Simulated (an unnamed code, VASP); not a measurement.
# AlAs in two plane-wave programs, part 2 of 2

Aim: how closely do two programs agree when they are given the same cell, functional and k mesh? The cell is taken from a series of runs on this material, whose earlier steps may have relaxed, scaled, displaced or heated it; both programs get it as it stands.

VASP 6.6.1 and the unnamed code.

So far: Set-up; VASP: zone-centre phonons, PBE.

## Step 3: unnamed code: zone-centre phonons, PBE

Level of this step: the unnamed code beside VASP: Kohn-Sham DFT, plane waves, PBE (unnamed code).

The unnamed code runs on its PAW soft_1 files.

The same cell, functional and mesh now go to the unnamed code, which takes its cutoff from its data sets.

Contents of input.yaml:

```yaml
crystal:
  lattice:
    - [0.0, 2.8926594736, 2.8370354831]
    - [2.8926594736, 0.0, 2.8370354831]
    - [2.8926594736, 2.8926594736, 0.0]
  atoms:
    - { symbol: Al, position: [0.0, 0.0, 0.0] }
    - { symbol: As, position: [0.75, 0.75, 0.75] }
kpoints:
  mp_grid: { grid: [12, 12, 12] }
hamiltonian:
  xc: pbe
  pseudopotentials: { kind: paw, paw: { folder: soft_1 } }
scf:
  occupations: { method: fixed }
output:
  eigenvalues: true
phonons:
  method: dfpt
  dielectric: true
  rigid_motions: translations
```

Launch:

```console
$ dft run input.yaml --threads 4 --pin off --max-ram 10240MiB --backend cpu --events-out ev --progress --plain --runs-dir out
```

Numbers of over 12 decimals in the logs are rounded to 6 here.

What it wrote:

```text
Engine: dft, x86_64-unknown-linux-gnu
Pseudopotentials: kind: paw
Pseudopotential: Al, paw, valence charge 3, recommended cutoff 420 eV (normal), soft_1/Al.paw
Pseudopotential: As, paw, valence charge 15, recommended cutoff 420 eV (normal), soft_1/As.paw
Functional definition: PBE
  parameter kappa = 0.804
  parameter beta = 0.066725
  exchange = pbe_x(kappa = kappa, mu = beta*pi^2/3)
  correlation = pbe_c(beta = beta)
Crystal: 2 atoms, lattice volume = 47.478 Å³
Basis set: ecut = 420 eV, 925 PW (Γ), exchange–correlation on 60×60×60 points (8 copies of the dense FFT grid, shifted against one another)
Bands: 13, of which v1, the nominal top of the filled ones, is band 9 counted from 1 (8 counted from 0)
Symmetry: 8 space group operations
k-points: 868 of 1728 (irreducible under 1 space group operation, time reversal used)
Non-local potential: Al, projectors of the file, l = 0: 2, l = 1: 2, l = 2: 1
Non-local potential: As, projectors of the file, l = 0: 2, l = 1: 2, l = 2: 3, l = 3: 1
PAW form: soft (Blöchl's): semilocal exchange-correlation on the pseudo side does not see the compensation charge
PAW one-centre angular grid: Al, 110 points (default); XC on 64 Gauss nodes
PAW one-centre angular grid: As, 590 points (default); XC on 64 Gauss nodes
Initial density: superposition of atomic densities (chi_scale 0.1, normalization cell, long waves kept (reshape's long-wave potential 0.00 eV rms))
Initial wavefunctions: pseudopotential atomic-orbital guess
Functional: x = pbe(κ = 0.804, μ = 0.219515), c = pbe(β = 0.066725)
SCF iter   1: F=—  HF=-5394.737962 eV  |F-HF|=—  |Δ(HF+E_count)|=         —  Δρ=3.47e-2  dr2=6.49e-1  ethr=3.10e-3  ⟨swp⟩=4.7  Hψ=58062  notcnv=0  defer=1562
preconditioner: auto → none  [insulator: Δε(μ)=1.751 eV  Ē_g=9.852 eV  n_scr=14 (ndim 8)  ℏωp=15.2 eV  f_vac=0.000  ε∞_Penn≈3.4]
SCF iter   2: F=—  HF=-5394.631220 eV  |F-HF|=—  |Δ(HF+E_count)|=   1.07e-1  Δρ=1.60e-2  dr2=9.11e-2  ethr=3.10e-3  ⟨swp⟩=2.1  Hψ=20318  notcnv=0  defer=1606
SCF iter   3: F=—  HF=-5394.623979 eV  |F-HF|=—  |Δ(HF+E_count)|=   7.24e-3  Δρ=4.26e-3  dr2=1.02e-2  ethr=5.06e-4  ⟨swp⟩=3.0  Hψ=20922  notcnv=0  defer=1646
SCF iter   4: F=—  HF=-5394.621272 eV  |F-HF|=—  |Δ(HF+E_count)|=   2.71e-3  Δρ=7.61e-4  dr2=1.44e-4  ethr=5.65e-5  ⟨swp⟩=2.0  Hψ=20845  notcnv=0  defer=1724
SCF iter   5: F=—  HF=-5394.621319 eV  |F-HF|=—  |Δ(HF+E_count)|=   4.69e-5  Δρ=2.02e-4  dr2=7.75e-6  ethr=8.00e-7  ⟨swp⟩=2.3  Hψ=15633  notcnv=0  defer=1736
SCF iter   6: F=—  HF=-5394.621326 eV  |F-HF|=—  |Δ(HF+E_count)|=   7.15e-6  Δρ=2.15e-5  dr2=1.17e-7  ethr=4.30e-8  ⟨swp⟩=2.0  Hψ=13966  notcnv=0
SCF iter   7: F=—  HF=-5394.621326 eV  |F-HF|=—  |Δ(HF+E_count)|=   8.96e-8  Δρ=1.78e-6  dr2=1.82e-9  ethr=6.49e-10  ⟨swp⟩=2.0  Hψ=19096  notcnv=0
SCF iter   8: F=-5394.621326 eV  HF=-5394.621326 eV  |F-HF|=3.09e-11  |Δ(HF+E_count)|=   1.89e-9  Δρ=2.20e-7  dr2=2.27e-11  ethr=1.00e-12  ⟨swp⟩=8.3  Hψ=69575  notcnv=0
SCF 1 converged in 8 iterations: F = -5394.621326 eV  dr2 = 2.27e-11
  greatest PAW one-centre occupation: 0.999 electrons in one spin orbital (limit 2), on the As atom at site 1 (counted from 0), in its partial waves of l = 2
NSCF: frozen V_eff on 3 k-points
DFPT response loops at Γ: preconditioner auto → none (the input reference at scf.mixing.eps_inf says where Resta's filter doesn't serve); β = 0.50; Broyden in place of MSR1
── the response to a field inside a basis, on 12×12×12 k-points: an SCF that follows is theirs, and a resumed run solves both again ──
Bands: 10, of which v1, the nominal top of the filled ones, is band 9 counted from 1 (8 counted from 0)
k-points: 468 of 1728 (irreducible under 2 space group operations, time reversal used)
Initial density: handed on by an earlier stage of this run
Initial wavefunctions: pseudopotential atomic-orbital guess (no wavefunctions were taken with the density)
Eigensolver: Dense (468 Hₖ)
SCF iter   1: F=—  HF=-5394.620205 eV  |F-HF|=—  |Δ(HF+E_count)|=         —  Δρ=6.47e-5  dr2=7.33e-7  ethr=1.00e-1
preconditioner: auto → none  [insulator: Δε(μ)=1.511 eV  Ē_g=7.520 eV  n_scr=14 (ndim 8)  ℏωp=15.2 eV  f_vac=0.007  ε∞_Penn≈5.1]
SCF iter   2: F=—  HF=-5394.620206 eV  |F-HF|=—  |Δ(HF+E_count)|=   8.21e-7  Δρ=3.59e-5  dr2=2.52e-7  ethr=4.07e-9
SCF iter   3: F=-5394.620206 eV  HF=-5394.620206 eV  |F-HF|=1.24e-8  |Δ(HF+E_count)|=   3.84e-7  Δρ=8.21e-6  dr2=2.59e-8  ethr=1.40e-9
SCF 1 converged in 3 iterations: F = -5394.620206 eV  dr2 = 2.59e-8
DFPT response loops at Γ: mixed as the last ones told, above
WARN: field response: ε∞ stands inside a basis, on 12×12×12 points; the force constants stand on the 12×12×12 k-mesh, whose period is 12.97 times the interband length at k = (0.0000, 0.0000, 0.0000), direct gap 1.635 eV, under 14: take them and everything formed from them as unconverged, and compare with a denser kpoints.mp_grid
SCF converged after 8 iterations
Free energy (F): -5394.621326 eV
Harris-Foulkes:  -5394.621326 eV  (|F-HF|=3.09e-11)
Internal energy: -5394.621326 eV  (E = F + TS)
E sigma→0 (E₀):  -5394.621326 eV
Fermi energy:    5.689895 eV
--- Per-component energies (eV) ---
  E_band       = -278.843614
  E_kinetic    = 119.654996
  E_local      = -2415.245451  (includes V_loc(G=0)·N_el)
  E_nonlocal   = -383.301845
  E_hartree    = 1309.254595
  E_xc         = -107.744270
  E_vxc        = -102.460748  (∫ρ·V_xc dr)
  E_paw        = -2482.964884  (= ΣΔE_a)
  E_vpaw       = -116.000062  (= ΣTr[D̂ρ^β])
  E_aug_tail   = -0.000007  (compensation charges beyond the density's cutoff)
  E_ewald      = -1434.274461
  E_smearing   = -0.000000  (= −TS)
  E_closure    = 0.000000  (closes the sum)
  Σ components = -5394.621326   (vs F -5394.621326, Δ=0.00e0)
--- Band table (eV; the first three rows and the last of 868) ---
  k-point 0: bands = [... 5 lower, -5.9822, 5.5998, 5.5998, 5.6899, 7.3250, 9.8337, 9.8669, 9.8669]
  k-point 1: bands = [... 5 lower, -5.9178, 4.8349, 5.5234, 5.5928, 7.8896, 9.9248, 9.9964, 10.0020]
  k-point 2: bands = [... 5 lower, -5.7307, 3.5619, 5.3363, 5.4237, 8.2173, 10.2655, 10.2723, 10.6396]
  k-point 867: bands = [... 5 lower, -4.6709, 0.2695, 4.7674, 4.9139, 7.6031, 10.2130, 10.3677, 13.2977]
--- Phonons (Γ-DFPT): 4 representative perturbations + reference, on 868 of 1728 k-points (Σ response iterations 12) ---
  k mesh reduced under 1 symmetry operation, with k and −k counted as one. Each operation leaves every solved perturbation unchanged. A smaller set is not considered because the run solves the response to a homogeneous field
  ASR residual: 1.293e-4 → 0.000e0 eV/Å²; symmetrization residual: 9.628e-7 eV/Å²
  ASR residual per site (eV/Å²): 1.28e-5 1.29e-4
  Γ frequencies (cm⁻¹): 0.00 0.00 0.00 340.12 341.56 341.56
  ε∞ (high-frequency dielectric tensor):
        9.613985     0.000000     0.000000
        0.000000     9.613985     0.000000
        0.000000     0.000000     9.506863
  ε⁰ (static dielectric tensor: ions relaxed, cell fixed):
       11.783974     0.000000     0.000000
        0.000000    11.783974     0.000000
        0.000000     0.000000    11.519633
  ε⁰ − ε∞ (ionic part):
        2.169989     0.000000     0.000000
        0.000000     2.169989    -0.000000
        0.000000    -0.000000     2.012770
  softest optical mode at Γ: 340.12 cm⁻¹; the repairs (sum rule, projections) moved no ω² at Γ by more than (0.73 cm⁻¹)²
  Born effective charges Z* (e; rows j = field, columns β = displacement):
    site 0:
         2.20130    0.00000    0.00000
        -0.00000    2.20130   -0.00000
         0.00000   -0.00000    2.11111
    site 1:
        -2.20130   -0.00000   -0.00000
         0.00000   -2.20130    0.00000
         0.00000    0.00000   -2.11111
  Z* charge neutrality: 1.204e-4 e pre-enforcement
  solved inside a basis spanned on kpoints, on 12×12×12 k-points, its susceptibility summed on 16×16×16: ε∞ is read to err by 2.9e-2, Z* by 1.6e-2 e (field_mesh: kpoints solves on kpoints); Z* is corrected for what the basis lacks
  optical modes at Γ without the LO–TO term, one row a degenerate level:
      ω (cm⁻¹)  modes    IR ((D/Å)²/amu)
        340.12      1             5.1832
        341.56      2            11.2710
  optical modes at Γ + LO–TO along q̂ = [1.0000, 0.0000, 0.0000]:
      ω (cm⁻¹)  modes    IR ((D/Å)²/amu)
        340.12      1             5.1832
        341.56      1             5.6355
        378.15      1             5.6355
  optical modes at Γ + LO–TO along q̂ = [0.0000, 1.0000, 0.0000]:
      ω (cm⁻¹)  modes    IR ((D/Å)²/amu)
        340.12      1             5.1832
        341.56      1             5.6355
        378.15      1             5.6355
  optical modes at Γ + LO–TO along q̂ = [0.0000, 0.0000, 1.0000]:
      ω (cm⁻¹)  modes    IR ((D/Å)²/amu)
        341.56      2            11.2710
        374.40      1             5.1832
```

Run time: 1.7 min. Hardware: 4 threads of Intel Xeon Platinum 8375C at 2.90GHz (Ice Lake), shared host; peak memory 2.1 GiB.

## Step 4: Differences

Known differences besides the potentials themselves: fixed occupations in the unnamed code, narrow Gaussian smearing in VASP; VASP's response is taken on the typed mesh, the unnamed code refines its own for the field response alone; the data sets hold 18 valence electrons in the unnamed code (on its PAW soft_1 files) and 8 in VASP; the cutoff is 420 eV in the unnamed code and 500 eV in VASP. Total energies have different zeros and are not compared.

Both answers:

| quantity | unnamed code | VASP | difference |
| --- | --- | --- | --- |
| ε∞ xx | 9.61 | 9.70 | -0.85 % |
| ε∞ yy | 9.61 | 9.70 | -0.85 % |
| ε∞ zz | 9.51 | 9.60 | -0.95 % |
| Born charge of Al1 (mean of the diagonal) (e) | 2.17 | 2.16 | +0.01 |
| Born charge of As2 (mean of the diagonal) (e) | -2.17 | -2.16 | -0.01 |
| optical mode 1 (cm⁻¹) | 340.1 | 341.5 | -0.39 % |
| optical mode 2 to 3 (cm⁻¹) | 341.6 | 343.0 | -0.41 % |

Modes are paired by rising frequency, not by their patterns, so a pair may set unlike modes beside each other; they are those without the splitting of longitudinal modes.

## Step 5: What came out

```
r.m.s. difference of the optical zone-centre modes, each program's sorted by frequency (zone-centre phonons, PBE) : 1.4 cm⁻¹
difference in ε∞ zz (zone-centre phonons, PBE)                                                                    : -0.9 %
```

The r.m.s. difference of the optical zone-centre modes, each program's sorted by frequency is 1.4 cm⁻¹ (zone-centre phonons, PBE). The data sets hold unlike numbers of valence electrons (18 in the unnamed code and 8 in VASP), so part of the differences may come from the potentials. Among the rows given in per cent, the largest difference of the zone-centre phonons, PBE pair is in ε∞ zz, -0.9 %. Such differences can come from data sets, numerical settings and the points named under the comparisons, not from the functional's error against experiment.

[Lines on the potential files, build, host, timing and source positions are cut from VASP's logs without a mark.]

[Logs are printed without paths, hosts, clocks, repeated set-up lines and the standing remarks that a program may print on its own settings, such as how far it seeks lower states.]

[Hosts, paths, dates, database ids (printed as entryN), source tags and the programs' standing remarks are cut or masked in the printed files.]

[VASP runs that did not converge can be left out without a line of their own.]
